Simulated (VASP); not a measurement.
# Li3Nd (Fm-3m) in VASP: reference runs, part 2 of 2

VASP 6.6.1. Earlier steps stand in the parts before.

## (3) Single point, PBE, collinear spin, ferromagnetic start (atoms moved at random, drawn with an rms of 0.05 Å)

INCAR

```
SYSTEM = Li3Nd
ALGO = Normal ; EDIFF = 1E-7
ENCUT = 520 ; GGA = PE
ISIF = 2 ; ISMEAR = -1
ISPIN = 2 ; LASPH = .TRUE.
LCHARG = .TRUE. ; LELF = .TRUE.
LMAXMIX = 6 ; LORBIT = 11
LREAL = .FALSE. ; LVHAR = .TRUE.
LWAVE = .FALSE. ; MAGMOM = 3 0 0 0
NBANDS = 24 ; NELM = 120
PREC = Accurate ; SIGMA = 0.05
```

KPOINTS

```
k-points
0
G
  6 6 6
  0 0 0
```

POSCAR

```
Li3Nd
1.0
    0.0000000000      3.6669570000      3.6669570000
    3.6669570000      0.0000000000      3.6669570000
    3.6669570000      3.6669570000      0.0000000000
Nd Li
1 3
Direct
    0.0070280000     -0.0006380000     -0.0118960000
    0.4847390000      0.5010240000      0.5051070000
    0.7530970000      0.7465750000      0.7609640000
    0.2569700000      0.2403510000      0.2485190000
```

Potentials or basis: VASP PAW PBE potentials, release 64 (Nd, Li_sv).

Run with:

```sh
> cat potpaw_PBE.64/Nd/POTCAR potpaw_PBE.64/Li_sv/POTCAR > POTCAR
> mpirun -np 1 vasp_std > vasp.out
```

OUTCAR:

```text
SYSTEM = Li3Nd
   EDIFF = 1E-7
   ENCUT = 520
   GGA = PE
   ISIF = 2
   ISMEAR = -1
   ISPIN = 2
   LASPH = .TRUE.
   LORBIT = 11
   LREAL = .FALSE.
   NELM = 120
   PREC = Accurate

 ion  position               nearest neighbor table
   1  0.007  0.999  0.988-
   2  0.485  0.501  0.505-
   3  0.753  0.747  0.761-
   4  0.257  0.240  0.249-

  LATTYP: Found a face centered cubic cell.
 ALAT       =     7.3339140000

  Lattice vectors:

 A1 = (   0.0000000000,   3.6669570000,   3.6669570000)
 A2 = (   3.6669570000,   0.0000000000,   3.6669570000)
 A3 = (   3.6669570000,   3.6669570000,   0.0000000000)

Analysis of symmetry for initial positions (statically):
=====================================================================
 Subroutine PRICEL returns:
 Original cell was already a primitive cell.

 Routine SETGRP: Setting up the symmetry group for a
 face centered cubic supercell.

 Subroutine GETGRP returns: Found  1 space group operations
 (whereof  1 operations were pure point group operations)
 out of a pool of 48 trial point group operations.

The static configuration has the point symmetry C_1 .

Analysis of symmetry for dynamics (positions and initial velocities):
=====================================================================
 Subroutine PRICEL returns:
 Original cell was already a primitive cell.

 Routine SETGRP: Setting up the symmetry group for a
 face centered cubic supercell.

 Subroutine GETGRP returns: Found  1 space group operations
 (whereof  1 operations were pure point group operations)
 out of a pool of 48 trial point group operations.

The dynamic configuration has the point symmetry C_1 .

Analysis of structural, dynamic, and magnetic symmetry:
=====================================================================
 Subroutine PRICEL returns:
 Original cell was already a primitive cell.

 Routine SETGRP: Setting up the symmetry group for a
 face centered cubic supercell.

 Subroutine GETGRP returns: Found  1 space group operations
 (whereof  1 operations were pure point group operations)
 out of a pool of 48 trial point group operations.

The overall configuration has the point symmetry C_1 .

 Subroutine INISYM returns: Found  1 space group operations
 (whereof  1 operations are pure point group operations),
 and found     1 'primitive' translations

----------------------------------------------------------------------------------------

                                     Primitive cell

  volume of cell :      98.6160

  direct lattice vectors                    reciprocal lattice vectors
     0.000000000  3.666957000  3.666957000    -0.136352840  0.136352840  0.136352840
     3.666957000  0.000000000  3.666957000     0.136352840 -0.136352840  0.136352840
     3.666957000  3.666957000  0.000000000     0.136352840  0.136352840 -0.136352840

  length of vectors
     5.185860322  5.185860322  5.185860322     0.236170046  0.236170046  0.236170046

  position of ions in fractional coordinates (direct lattice)
     0.007028000  0.999362000  0.988104000
     0.484739000  0.501024000  0.505107000
     0.753097000  0.746575000  0.760964000
     0.256970000  0.240351000  0.248519000

  ion indices of the primitive-cell ions
   primitive index   ion index
                 1           1
[... 77 lines left out ...]
   EDIFFG = 0.1E-05   stopping-criterion for IOM
   NSW    =      0    number of steps for IOM
   IBRION =     -1    ionic relax: 0-MD 1-quasi-New 2-CG
   NFREE  =      0    steps in history (QN), initial steepest desc. (CG)
   ISIF   =      2    stress and relaxation
   ISYM   =      2    0-nonsym 1-usesym 2-fastsym
   POTIM  = 0.5000    time-step for ionic-motion
   TEBEG  =    0.0;   TEEND  =   0.0 temperature during run
   PSTRESS=    0.0 pullay stress
   NELECT =      23.0000    total number of electrons
   NUPDOWN=      -1.0000    fix difference up-down
   EMIN   =  10.00;   EMAX   =-10.00  energy-range for DOS
   EFERMI =   0.00;   METHOD = LEGACY
   ISMEAR =    -1;   SIGMA  =   0.05  broadening in eV -4-tet -1-fermi 0-gaus
   EFERMI_NEDOS =   21; number of points for ismear=-14 and -15
   IALGO  =     38    algorithm
   IMIX   =      4    mixing-type and parameters
     AMIX     =   0.40;   BMIX     =  1.00
     AMIX_MAG =   1.60;   BMIX_MAG =  1.00
  volume/ion in A,a.u.               =      24.65       166.37
  Fermi-wavevector in a.u.,A,eV,Ry     =   1.007709  1.904293 13.816398  1.015477
  Thomas-Fermi vector in A             =   2.140530
   LORBIT       =     11    0 simple, 1 ext, 2 COOP (PROOUT), +10 PAW based schemes
   GGA     = PE    functional components
   LHFCALC =     F    Hartree Fock is set to
   AEXX    =    0.0000 exact exchange contribution
   IVDW    =     0    specifies the selected vdW correction
   LEPSILON=     F    determine dielectric tensor
   LRPA    =     F    only Hartree local field effects (RPA)
 spin polarized calculation
  energy-cutoff  :      520.00
  volume of cell :       98.62
 maximum number of plane-waves:      2685
 NGX is ok and might be reduce to    40
   NGX = 19   NGY = 19   NGZ = 19

 number of electron      23.0000003 magnetization       4.5711629

 Free energy of the ion-electron system (eV)
  ---------------------------------------------------
  ext. energy  EPLUGINS =         0.00000000
  ---------------------------------------------------
  free energy    TOTEN  =       -11.43317480 eV

  energy without entropy =      -11.33398027  energy(sigma->0) =      -11.38357754

 E-fermi :   1.8925     XC(G=0):  -7.9831

 val. band max:        1.8918370104   @ k =   0.3333   0.0000   0.1667
 cond. band min:       1.8949277240   @ k =   0.1667   0.5000   0.5000
 fundamental gap:      0.0030907136
 Fermi energy:         1.8924673289

 spin component 1

 k-point     1 :       0.0000    0.0000    0.0000
  band No.  band energies     occupation
      1     -44.3969      1.00000
      2     -44.3925      1.00000
      3     -44.0444      1.00000
      4     -35.7738      1.00000
      5     -17.0290      1.00000
      6     -17.0243      1.00000
[... 613 lines left out ...]
     22       5.4462      0.00000
     23       6.3297      0.00000

 [... further k-points ...]

 spin component 2

 k-point     1 :       0.0000    0.0000    0.0000
  band No.  band energies     occupation
      1     -44.3524      1.00000
      2     -44.3483      1.00000
      3     -44.0367      1.00000
      4     -34.0999      1.00000
      5     -15.7142      1.00000
      6     -15.7115      1.00000
[... 613 lines left out ...]
     22       6.1220      0.00000
     23       6.9202      0.00000

 [... further k-points ...]

 [bands above 23 left out]

------------------------ aborting loop because EDIFF is reached ----------------------------------------

  FORCE on cell =-STRESS in cart. coord.  units (eV):
  Direction    XX          YY          ZZ          XY          YZ          ZX
  --------------------------------------------------------------------------------------
  -------------------------------------------------------------------------------------
  Total        0.8248750      0.7991363      0.8351085      0.0205598      0.1359290      0.0625527
  in kB       13.4014343     12.9832666     13.5676947      0.3340278      2.2083873      1.0162694
  external PRESSURE =      13.3174652 kB  Pullay stress =       0.0000000 kB

 VOLUME and BASIS-vectors are now :
 -----------------------------------------------------------------------------
  energy-cutoff  :      520.00
  volume of cell :       98.62
      direct lattice vectors                 reciprocal lattice vectors
     0.000000000  3.666957000  3.666957000    -0.136352840  0.136352840  0.136352840
     3.666957000  0.000000000  3.666957000     0.136352840 -0.136352840  0.136352840
     3.666957000  3.666957000  0.000000000     0.136352840  0.136352840 -0.136352840

 POSITION                                       TOTAL-FORCE (eV/Angst)
 -----------------------------------------------------------------------------------
      7.28795      3.64911      3.69039         0.141226      0.121118     -0.107688
      3.68944      3.62972      3.61475        -0.066639      0.068848      0.080469
      5.52808      5.55200      5.49923        -0.072306     -0.111862      0.000545
      1.79267      1.85361      1.82365        -0.002281     -0.078104      0.026674
 -----------------------------------------------------------------------------------
    total drift:                                0.000023     -0.000050     -0.000259

  FREE ENERGIE OF THE ION-ELECTRON SYSTEM (eV)
  ---------------------------------------------------
  free  energy   TOTEN  =       -11.4331748010 eV

  energy  without entropy=      -11.3339802701  energy(sigma->0) =      -11.38357754

 total charge

# of ion       s       p       d       f       tot
--------------------------------------------------
    1        2.008   5.435   0.427   3.330  11.200
    2        2.034   0.042   0.000   0.000   2.076
    3        2.045   0.046   0.000   0.000   2.091
    4        2.045   0.046   0.000   0.000   2.091
--------------------------------------------------
tot          8.131   5.569   0.427   3.330  17.457

 magnetization (x)

# of ion       s       p       d       f       tot
--------------------------------------------------
    1       -0.010  -0.113   0.211   3.322   3.410
    2       -0.002   0.008   0.000   0.000   0.006
    3        0.007   0.013   0.000   0.000   0.020
    4        0.007   0.013   0.000   0.000   0.020
--------------------------------------------------
tot          0.002  -0.079   0.211   3.322   3.456
```

OSZICAR:

```text
N       E                     dE             d eps       ncg     rms          rms(c)
DAV:   1     0.170011700440E+03    0.17001E+03   -0.88636E+03 12640   0.156E+03
DAV:   2     0.206980466699E+02   -0.14931E+03   -0.13970E+03 17272   0.347E+02
DAV:   3    -0.630991453510E+01   -0.27008E+02   -0.26009E+02 19096   0.120E+02
[... 42 lines left out ...]
DAV:  46    -0.114331724576E+02   -0.24003E-05   -0.64956E-06 18728   0.196E-02    0.158E-02
DAV:  47    -0.114331740034E+02   -0.15458E-05   -0.54535E-06 18128   0.178E-02    0.148E-02
DAV:  48    -0.114331749303E+02   -0.92690E-06   -0.18637E-06 17704   0.112E-02    0.975E-03
DAV:  49    -0.114331747376E+02    0.19261E-06   -0.10545E-06 15024   0.971E-03    0.767E-03
DAV:  50    -0.114331748392E+02   -0.10155E-06   -0.66261E-08  8160   0.278E-03    0.752E-03
DAV:  51    -0.114331748010E+02    0.38231E-07   -0.72270E-07 14704   0.813E-03
   1 F= -.11433175E+02 E0= -.11383578E+02  d E =-.991945E-01  mag=     4.5715
```

stdout:

```text
POSCAR found type information on POSCAR NdLi
 POSCAR found :  2 types and       4 ions
 scaLAPACK will be used
 LDA part: xc-table for (Slater+PW92), standard interpolation
 POSCAR, INCAR and KPOINTS ok, starting setup
 FFT: planning ... GRIDC
 FFT: planning ... GRID_SOFT
 FFT: planning ... GRID
 WAVECAR not read
 entering main loop
```

Run time: 28 min. Hardware: 1 thread of Intel Xeon Platinum 8375C at 2.90GHz (Ice Lake), shared host; peak memory 0.6 GiB.

What came out:

- Free energy: -11.4332 eV
- Largest force: 0.215 eV/Å
- Band gap on the k mesh: none (metal or under the smearing width)
- Net moment: 4.57 μB per cell
- Site moments: Nd +3.41; Li +0.01, +0.02 μB
- Valence electrons inside the program's atomic spheres: Nd 11.20; Li 2.08, 2.09

Forces on the atoms (eV/Å):
```
Nd   0.141  0.121 -0.108
Li  -0.067  0.069  0.080
Li  -0.072 -0.112  0.001
Li  -0.002 -0.078  0.027
```

Caveat: the cutoff is under 1.25 times the usual one of these potentials, so pressure, stress and relaxed cells hold a basis-set (Pulay) error; the magnetic or orbital state may not be the lowest; spin-orbit coupling is left out, which moves the levels of the heavy elements; without U or exact exchange the f levels are misplaced, which can close gaps and shift moments and volumes. The state reached can hang on the start; a lower one may exist.
